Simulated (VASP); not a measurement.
# YAlNi: structure and properties in VASP, part 6 of 7

Aim: relax YAlNi with SCAN, compute its properties on that cell and hold them against experiment. The start is a computed cell from the Materials Project.

VASP 6.6.1; SCAN, spin-polarised from a ferromagnetic start; plane waves and PAW (Y_sv, Al, Ni).

Still holding for the runs below: The k-mesh is coarse for a metal.

So far. Step 5 (Density of states (SCAN)): The finer mesh and the other smearing move the Fermi level by -0.04 eV from the 4×4×6 run, a small shift, which tests the Fermi level alone. Of the states within 0.3 eV of the Fermi level, the largest shares in the PAW spheres are Ni d 21 %, Y d 19 % and Ni p 10 %. The rest lies in smaller channels or between the spheres. Step 6 (Volume scan with SCAN, volume scale 0.94): The pressure here is 7.37 GPa.

### 7. Volume scan with SCAN, volume scale 0.96

Contents of INCAR:

```
SYSTEM = YAlNi
PREC = Accurate
ENCUT = 400
EDIFF = 1E-06
NELM = 100
ISMEAR = 1
SIGMA = 0.2
LREAL = .FALSE.
ALGO = Normal
METAGGA = SCAN
LASPH = .TRUE.
NBANDS = 51
ISPIN = 2
MAGMOM = 0 0 0 0 0 0 1 1 1
LMAXMIX = 4
LORBIT = 11
LWAVE = .FALSE.
LCHARG = .FALSE.
KPAR = 8
ISIF = 2
```

Contents of POSCAR:

```
YAlNi
1.0
    6.8575372017      0.0000000000      0.0000000000
   -3.4287686009      5.9388014241      0.0000000000
    0.0000000000      0.0000000000      3.7832036712
Y Al Ni
3 3 3
Direct
    0.0000000000      0.5827912795      0.0000000000
    0.5827912795      0.0000000000      0.0000000000
    0.4172087205      0.4172087205      0.0000000000
    0.2339160133      0.0000000000      0.5000000000
    0.7660839867      0.7660839867      0.5000000000
    0.0000000000      0.2339160133      0.5000000000
    0.6666666700      0.3333333300      0.5000000000
    0.0000000000      0.0000000000      0.0000000000
    0.3333333300      0.6666666700      0.5000000000
```

Contents of KPOINTS:

```
Automatic mesh
0
Gamma
4 4 6
0 0 0
```

The projector-augmented-wave data sets are Y_sv, Al and Ni (PBE family, release 64).

Command:

```
mpirun -np 8 vasp_std
```

The program printed:

```text
[... set-up lines as in an earlier step ...]
 entering main loop
       N       E                     dE             d eps       ncg     rms          rms(c)
DAV:   1     0.387483402816E+03    0.38748E+03   -0.26548E+04  3272   0.125E+03
DAV:   2    -0.125055212881E+03   -0.51254E+03   -0.49094E+03  3310   0.354E+02
DAV:   3    -0.173090006062E+03   -0.48035E+02   -0.45645E+02  4525   0.105E+02
DAV:   4    -0.180086270941E+03   -0.69963E+01   -0.68349E+01  5864   0.276E+01
DAV:   5    -0.180261228177E+03   -0.17496E+00   -0.17479E+00  4312   0.489E+00    0.762E+01
DAV:   6    -0.184153854424E+03   -0.38926E+01   -0.17163E+02  4202   0.136E+02    0.501E+01
DAV:   7    -0.161127940733E+03    0.23026E+02   -0.98398E+01  4439   0.922E+01    0.342E+01
DAV:   8    -0.162433344770E+03   -0.13054E+01   -0.13155E+01  4941   0.340E+01    0.242E+01
DAV:   9    -0.161282863965E+03    0.11505E+01   -0.71624E+00  4800   0.372E+01    0.158E+01
DAV:  10    -0.160758855969E+03    0.52401E+00   -0.33483E+00  4511   0.158E+01    0.771E+00
DAV:  11    -0.160774308010E+03   -0.15452E-01   -0.41991E-01  4478   0.556E+00    0.542E+00
DAV:  12    -0.160794355327E+03   -0.20047E-01   -0.24416E-01  4445   0.470E+00    0.276E+00
DAV:  13    -0.160776091897E+03    0.18263E-01   -0.41834E-02  4650   0.177E+00    0.963E-01
DAV:  14    -0.160773373648E+03    0.27182E-02   -0.10708E-02  4840   0.789E-01    0.255E-01
DAV:  15    -0.160774176833E+03   -0.80318E-03   -0.24913E-03  3556   0.322E-01    0.224E-01
DAV:  16    -0.160774031709E+03    0.14512E-03   -0.78327E-04  4389   0.256E-01    0.962E-02
DAV:  17    -0.160774097963E+03   -0.66255E-04   -0.22302E-04  4303   0.909E-02    0.537E-02
DAV:  18    -0.160774179713E+03   -0.81749E-04   -0.86602E-05  3778   0.630E-02    0.212E-02
DAV:  19    -0.160774239795E+03   -0.60083E-04   -0.42471E-05  3473   0.364E-02    0.147E-02
DAV:  20    -0.160774251571E+03   -0.11775E-04   -0.91527E-06  3500   0.158E-02    0.101E-02
DAV:  21    -0.160774250470E+03    0.11013E-05   -0.34654E-06  3250   0.102E-02    0.647E-03
DAV:  22    -0.160774238378E+03    0.12091E-04   -0.30935E-06  3262   0.114E-02    0.263E-03
DAV:  23    -0.160774234281E+03    0.40970E-05   -0.87267E-07  2143   0.537E-03    0.179E-03
DAV:  24    -0.160774231927E+03    0.23545E-05   -0.41674E-07  1872   0.417E-03    0.994E-04
DAV:  25    -0.160774230081E+03    0.18458E-05   -0.41064E-07  1863   0.364E-03    0.574E-04
DAV:  26    -0.160774229931E+03    0.15004E-06   -0.21760E-07  1848   0.285E-03
   1 F= -.16077423E+03 E0= -.16076733E+03  d E =-.206995E-01  mag=     0.0097
```

Elapsed: 2.6 min, on 8 MPI ranks of AMD EPYC 9R45, shared host; peak memory 3.1 GiB; 18 min of CPU time.

From OUTCAR (step 7):

```text
   ENCUT  =  400.0 eV  29.40 Ry    5.42 a.u.  11.18 11.18  6.17*2*pi/ulx,y,z

   NELECT =      72.0000    total number of electrons

 E-fermi :   6.4566

 spin component 1
 k-point     1 :       0.0000    0.0000    0.0000
  band No.  band energies     occupation
    ...
     30       4.5710      1.00000
     31       4.9136      1.00000
     32       4.9137      1.00000
     33       4.9899      1.00000
     34       4.9900      1.00000
     35       7.3553     -0.00000
     36       7.4039     -0.00000
     37       7.6368     -0.00000
     38       7.6368     -0.00000
     39       7.6767     -0.00000
    ...

 k-point     2 :       0.2500    0.0000    0.0000
  band No.  band energies     occupation
    ...
     30       4.6161      1.00000
     31       4.6811      1.00000
     32       4.7831      1.00000
     33       5.4859      1.00000
     34       5.7081      1.00000
     35       6.7716     -0.02421
     36       7.0392     -0.00015
     37       7.3688     -0.00000
     38       7.4574     -0.00000
     39       7.7449     -0.00000
    ...

  Total        4.5226133      4.5226133      4.5326619     -0.0000000     -0.0000000      0.0000000
  in kB       47.0298229     47.0298229     47.1343156     -0.0000000     -0.0000000      0.0000000
  external PRESSURE =      47.0646538 kB  Pullay stress =       0.0000000 kB

 POSITION                                       TOTAL-FORCE (eV/Angst)
 -----------------------------------------------------------------------------------
     -1.99826      3.46108      0.00000         0.017238     -0.029858      0.000000
      3.99651      0.00000      0.00000        -0.034477     -0.000000      0.000000
      1.43051      2.47772      0.00000         0.017238      0.029858      0.000000
      1.60409      0.00000      1.89160         0.063684     -0.000000      0.000000
      2.62672      4.54962      1.89160        -0.031842     -0.055152     -0.000000
     -0.80204      1.38918      1.89160        -0.031842      0.055152      0.000000
      3.42877      1.97960      1.89160         0.000000     -0.000000      0.000000
      0.00000      0.00000      0.00000         0.000000      0.000000      0.000000
     -0.00000      3.95920      1.89160         0.000000      0.000000      0.000000
 -----------------------------------------------------------------------------------
    total drift:                               -0.000032     -0.000056      0.000007

  FREE ENERGIE OF THE ION-ELECTRON SYSTEM (eV)
  ---------------------------------------------------
  free  energy   TOTEN  =      -160.7742299309 eV

  energy  without entropy=     -160.7535303862  energy(sigma->0) =     -160.76733008

 magnetization (x)
# of ion       s       p       d       f       tot
--------------------------------------------------
    1        0.000   0.000   0.001   0.000   0.001
    2        0.000   0.000   0.001   0.000   0.001
    3        0.000   0.000   0.001   0.000   0.001
    4        0.000   0.000   0.000   0.000   0.000
    5        0.000   0.000   0.000   0.000   0.000
    6        0.000   0.000   0.000   0.000   0.000
    7       -0.000   0.001   0.000   0.000   0.001
    8        0.000  -0.000   0.002   0.000   0.002
    9       -0.000   0.001   0.000   0.000   0.001
--------------------------------------------------
tot          0.000   0.002   0.004   0.000   0.007

[... 4 parts as in an earlier step ...]

[... 17 further parts left out ...]
```

This step gave:

```yaml
electronic_steps: 26
free_energy_toten: -160.7742 eV
energy_at_zero_smearing: -160.7673 eV
fermi_energy: 6.457 eV
pressure: 4.706 GPa
moment_of_the_cell_from_the_last_line_of_the_log: 0.0097 μB
```

Force by atom:

| atom | x (eV/Å) | y (eV/Å) | z (eV/Å) | size |
| --- | --- | --- | --- | --- |
| Y1 | 0.0172 | -0.0299 | 0.0000 | 0.0345 |
| Y2 | -0.0345 | 0.0000 | 0.0000 | 0.0345 |
| Y3 | 0.0172 | 0.0299 | 0.0000 | 0.0345 |
| Al4 | 0.0637 | 0.0000 | 0.0000 | 0.0637 |
| Al5 | -0.0318 | -0.0552 | 0.0000 | 0.0637 |
| Al6 | -0.0318 | 0.0552 | 0.0000 | 0.0637 |
| Ni7 | 0.0000 | 0.0000 | 0.0000 | 0.0000 |
| Ni8 | 0.0000 | 0.0000 | 0.0000 | 0.0000 |
| Ni9 | 0.0000 | 0.0000 | 0.0000 | 0.0000 |

The pressure falls from 7.37 to 4.71 GPa.

The run ends at a pressure of 4.71 GPa, with forces up to 0.064 eV/Å.

### 8. Volume scan with SCAN, volume scale 0.98

INCAR is that of step 7.

POSCAR, as its differences from that of step 7:

```diff
@@ -2,5 +2,5 @@
 1.0
-    6.8575372017      0.0000000000      0.0000000000
-   -3.4287686009      5.9388014241      0.0000000000
-    0.0000000000      0.0000000000      3.7832036712
+    6.9048320562      0.0000000000      0.0000000000
+   -3.4524160281      5.9797599696      0.0000000000
+    0.0000000000      0.0000000000      3.8092955555
 Y Al Ni
```

KPOINTS is that of step 7.

Command:

```
mpirun -np 8 vasp_std
```

The program printed:

```text
[... set-up lines as in an earlier step ...]
 entering main loop
       N       E                     dE             d eps       ncg     rms          rms(c)
DAV:   1     0.385451518823E+03    0.38545E+03   -0.26476E+04  3264   0.124E+03
DAV:   2    -0.124968455673E+03   -0.51042E+03   -0.48891E+03  3312   0.353E+02
DAV:   3    -0.173045242555E+03   -0.48077E+02   -0.45641E+02  4542   0.104E+02
DAV:   4    -0.180068622864E+03   -0.70234E+01   -0.68753E+01  5776   0.278E+01
[...]
DAV:  23    -0.160845153770E+03    0.53366E-05   -0.10448E-06  2164   0.612E-03    0.262E-03
DAV:  24    -0.160845149963E+03    0.38071E-05   -0.88031E-07  1962   0.548E-03    0.150E-03
DAV:  25    -0.160845149498E+03    0.46470E-06   -0.31204E-07  1842   0.378E-03
   1 F= -.16084515E+03 E0= -.16083887E+03  d E =-.188318E-01  mag=     0.0004
```

Wall time 2.5 min (8 MPI ranks); peak memory 3.2 GiB.

OUTCAR, selected parts (step 8):

```text
  Total        2.2463789      2.2463789      2.2286833     -0.0000000     -0.0000000      0.0000000
  in kB       22.8829521     22.8829521     22.7026941     -0.0000000     -0.0000000      0.0000000
  external PRESSURE =      22.8228661 kB  Pullay stress =       0.0000000 kB

 POSITION                                       TOTAL-FORCE (eV/Angst)
 -----------------------------------------------------------------------------------
     -2.01204      3.48495      0.00000         0.007126     -0.012342     -0.000000
      4.02408      0.00000      0.00000        -0.014252      0.000000     -0.000000
      1.44038      2.49481      0.00000         0.007126      0.012342     -0.000000
      1.61515      0.00000      1.90465         0.026439      0.000000     -0.000000
      2.64484      4.58100      1.90465        -0.013219     -0.022896      0.000000
     -0.80758      1.39876      1.90465        -0.013219      0.022896     -0.000000
      3.45242      1.99325      1.90465         0.000000      0.000000     -0.000000
      0.00000      0.00000      0.00000         0.000000     -0.000000     -0.000000
     -0.00000      3.98651      1.90465         0.000000     -0.000000     -0.000000
 -----------------------------------------------------------------------------------
    total drift:                               -0.000022     -0.000038      0.000006

  FREE ENERGIE OF THE ION-ELECTRON SYSTEM (eV)
  ---------------------------------------------------
  free  energy   TOTEN  =      -160.8451494979 eV

  energy  without entropy=     -160.8263177425  energy(sigma->0) =     -160.83887225

 magnetization (x)
# of ion       s       p       d       f       tot
--------------------------------------------------
    1        0.000   0.000   0.000   0.000   0.000
    2        0.000   0.000   0.000   0.000   0.000
    3        0.000   0.000   0.000   0.000   0.000
    4        0.000   0.000   0.000   0.000   0.000
    5        0.000   0.000   0.000   0.000   0.000
    6        0.000   0.000   0.000   0.000   0.000
    7       -0.000   0.000   0.000   0.000   0.000
    8        0.000  -0.000   0.000   0.000   0.000
    9       -0.000   0.000   0.000   0.000   0.000
--------------------------------------------------
tot          0.000   0.000   0.000   0.000   0.000

[... 1 part as in an earlier step ...]

[... 2 further parts left out ...]
[key lines of the parts left out:]
E-fermi :   6.2801
```

The pressure falls from 4.71 to 2.28 GPa.

The run ends at a pressure of 2.28 GPa, with forces up to 0.026 eV/Å.

### 9. Volume scan with SCAN, volume scale 1

INCAR is that of step 8.

POSCAR, as its differences from that of step 8:

```diff
@@ -2,5 +2,5 @@
 1.0
-    6.9048320562      0.0000000000      0.0000000000
-   -3.4524160281      5.9797599696      0.0000000000
-    0.0000000000      0.0000000000      3.8092955555
+    6.9514877421      0.0000000000      0.0000000000
+   -3.4757438711      6.0201649788      0.0000000000
+    0.0000000000      0.0000000000      3.8350348198
 Y Al Ni
```

KPOINTS is that of step 8.

Command:

```
mpirun -np 8 vasp_std
```

The program printed:

```text
[... set-up lines as in an earlier step ...]
 entering main loop
       N       E                     dE             d eps       ncg     rms          rms(c)
DAV:   1     0.383807290151E+03    0.38381E+03   -0.26534E+04  3264   0.123E+03
DAV:   2    -0.125662172015E+03   -0.50947E+03   -0.48876E+03  3308   0.351E+02
DAV:   3    -0.173054349250E+03   -0.47392E+02   -0.45019E+02  4513   0.103E+02
DAV:   4    -0.180034579684E+03   -0.69802E+01   -0.68199E+01  5872   0.274E+01
[...]
DAV:  23    -0.160869695572E+03    0.84210E-05   -0.19173E-06  2883   0.943E-03    0.355E-03
DAV:  24    -0.160869691568E+03    0.40043E-05   -0.11154E-06  2097   0.573E-03    0.111E-03
DAV:  25    -0.160869691663E+03   -0.94816E-07   -0.36766E-07  1863   0.334E-03
   1 F= -.16086969E+03 E0= -.16086397E+03  d E =-.171707E-01  mag=    -0.0050
```

The job ended after 2.4 min (8 MPI ranks; peak memory 3.2 GiB; 17 min of CPU time).

OUTCAR, selected parts (step 9):

```text
  Total        0.0009768      0.0009768     -0.0461813     -0.0000000     -0.0000000     -0.0000000
  in kB        0.0097509      0.0097509     -0.4610220     -0.0000000     -0.0000000     -0.0000000
  external PRESSURE =      -0.1471734 kB  Pullay stress =       0.0000000 kB

 POSITION                                       TOTAL-FORCE (eV/Angst)
 -----------------------------------------------------------------------------------
     -2.02563      3.50850      0.00000        -0.004803      0.008319     -0.000000
      4.05127      0.00000      0.00000         0.009606      0.000000     -0.000000
      1.45011      2.51167      0.00000        -0.004803     -0.008319     -0.000000
      1.62606      0.00000      1.91752        -0.007410      0.000000      0.000000
      2.66271      4.61195      1.91752         0.003705      0.006417      0.000000
     -0.81303      1.40821      1.91752         0.003705     -0.006417     -0.000000
      3.47574      2.00672      1.91752         0.000000      0.000000     -0.000000
      0.00000      0.00000      0.00000         0.000000      0.000000     -0.000000
     -0.00000      4.01344      1.91752         0.000000      0.000000     -0.000000
 -----------------------------------------------------------------------------------
    total drift:                               -0.000103     -0.000179      0.000006

  FREE ENERGIE OF THE ION-ELECTRON SYSTEM (eV)
  ---------------------------------------------------
  free  energy   TOTEN  =      -160.8696916627 eV

  energy  without entropy=     -160.8525209842  energy(sigma->0) =     -160.86396810

 magnetization (x)
# of ion       s       p       d       f       tot
--------------------------------------------------
    1       -0.000  -0.000  -0.000  -0.000  -0.000
    2       -0.000  -0.000  -0.000  -0.000  -0.000
    3       -0.000  -0.000  -0.000  -0.000  -0.000
    4       -0.000  -0.000   0.000   0.000  -0.000
    5       -0.000  -0.000   0.000   0.000  -0.000
    6       -0.000  -0.000   0.000   0.000  -0.000
    7        0.000  -0.000  -0.000   0.000  -0.000
    8       -0.000   0.000  -0.001   0.000  -0.001
    9        0.000  -0.000  -0.000   0.000  -0.000
--------------------------------------------------
tot         -0.000  -0.001  -0.002  -0.000  -0.003

[... 2 parts as in an earlier step ...]

[... 1 further part left out ...]
[key lines of the parts left out:]
E-fermi :   6.1106
```

The pressure falls from 2.28 to -0.01 GPa.

The run ends at a pressure of -0.01 GPa, with forces up to 0.0096 eV/Å.

### 10. Volume scan with SCAN, volume scale 1.02

INCAR is that of step 9.

POSCAR, as its differences from that of step 9:

```diff
@@ -2,5 +2,5 @@
 1.0
-    6.9514877421      0.0000000000      0.0000000000
-   -3.4757438711      6.0201649788      0.0000000000
-    0.0000000000      0.0000000000      3.8350348198
+    6.9975254264      0.0000000000      0.0000000000
+   -3.4987627133      6.0600347830      0.0000000000
+    0.0000000000      0.0000000000      3.8604331416
 Y Al Ni
```

KPOINTS is that of step 9.

Command:

```
mpirun -np 8 vasp_std
```

The program printed:

```text
[... set-up lines as in an earlier step ...]
 entering main loop
       N       E                     dE             d eps       ncg     rms          rms(c)
DAV:   1     0.376572391399E+03    0.37657E+03   -0.26480E+04  3264   0.123E+03
DAV:   2    -0.126193297118E+03   -0.50277E+03   -0.48229E+03  3308   0.348E+02
DAV:   3    -0.172933415339E+03   -0.46740E+02   -0.44345E+02  4532   0.102E+02
DAV:   4    -0.179954398648E+03   -0.70210E+01   -0.68604E+01  5904   0.274E+01
[...]
DAV:  22    -0.160851964670E+03   -0.30734E-05   -0.98393E-06  3631   0.219E-02    0.326E-03
DAV:  23    -0.160851963152E+03    0.15174E-05   -0.29235E-06  3239   0.928E-03    0.263E-03
DAV:  24    -0.160851962789E+03    0.36349E-06   -0.21166E-06  2973   0.752E-03
   1 F= -.16085196E+03 E0= -.16084669E+03  d E =-.158103E-01  mag=    -0.0087
```

It took 2 min on 8 MPI ranks; peak memory 3.2 GiB; 15 min of CPU time.

Parts of OUTCAR (step 10):

```text
  Total       -2.0471781     -2.0471781     -2.1991517      0.0000000      0.0000000      0.0000000
  in kB      -20.0359789    -20.0359789    -21.5233634      0.0000000      0.0000000      0.0000000
  external PRESSURE =     -20.5317737 kB  Pullay stress =       0.0000000 kB

 POSITION                                       TOTAL-FORCE (eV/Angst)
 -----------------------------------------------------------------------------------
     -2.03905      3.53174      0.00000        -0.017202      0.029795     -0.000000
      4.07810      0.00000      0.00000         0.034405      0.000000     -0.000000
      1.45971      2.52830      0.00000        -0.017202     -0.029795     -0.000000
      1.63683      0.00000      1.93022        -0.038815      0.000000      0.000000
      2.68035      4.64250      1.93022         0.019407      0.033615      0.000000
     -0.81842      1.41754      1.93022         0.019407     -0.033615     -0.000000
      3.49876      2.02001      1.93022        -0.000000      0.000000     -0.000000
      0.00000      0.00000      0.00000        -0.000000      0.000000     -0.000000
     -0.00000      4.04002      1.93022        -0.000000      0.000000     -0.000000
 -----------------------------------------------------------------------------------
    total drift:                               -0.000287     -0.000497      0.000005

  FREE ENERGIE OF THE ION-ELECTRON SYSTEM (eV)
  ---------------------------------------------------
  free  energy   TOTEN  =      -160.8519627889 eV

  energy  without entropy=     -160.8361525202  energy(sigma->0) =     -160.84669270

 magnetization (x)
# of ion       s       p       d       f       tot
--------------------------------------------------
    1       -0.000  -0.000  -0.000  -0.000  -0.001
    2       -0.000  -0.000  -0.000  -0.000  -0.001
    3       -0.000  -0.000  -0.000  -0.000  -0.001
    4       -0.000  -0.000   0.000   0.000  -0.000
    5       -0.000  -0.000   0.000   0.000  -0.000
    6       -0.000  -0.000   0.000   0.000  -0.000
    7        0.000  -0.000  -0.000   0.000  -0.000
    8       -0.000   0.000  -0.002   0.000  -0.002
    9        0.000  -0.000  -0.000   0.000  -0.000
--------------------------------------------------
tot         -0.000  -0.002  -0.004  -0.000  -0.006

[... 1 part as in an earlier step ...]

[... 2 further parts left out ...]
[key lines of the parts left out:]
E-fermi :   5.9470
```

The pressure falls from -0.01 to -2.05 GPa.

The run ends at a pressure of -2.05 GPa, with forces up to 0.039 eV/Å.

(Part 6 of 7 ends here.)

[Lines on the potential files, build, host, timing and source positions are cut from VASP's logs without a mark.]

[Logs are printed without paths, hosts, clocks, repeated set-up lines and the standing remarks that a program may print on its own settings, such as how far it seeks lower states.]

[Hosts, paths, dates, database ids (printed as entryN), source tags and the programs' standing remarks are cut or masked in the printed files.]

[A measured line is paired with the nearest computed mode of its activity, which favours agreement.]

[In band tables of VASP the shares of atoms and orbitals are scaled to a sum of 1 inside the atoms' spheres.]
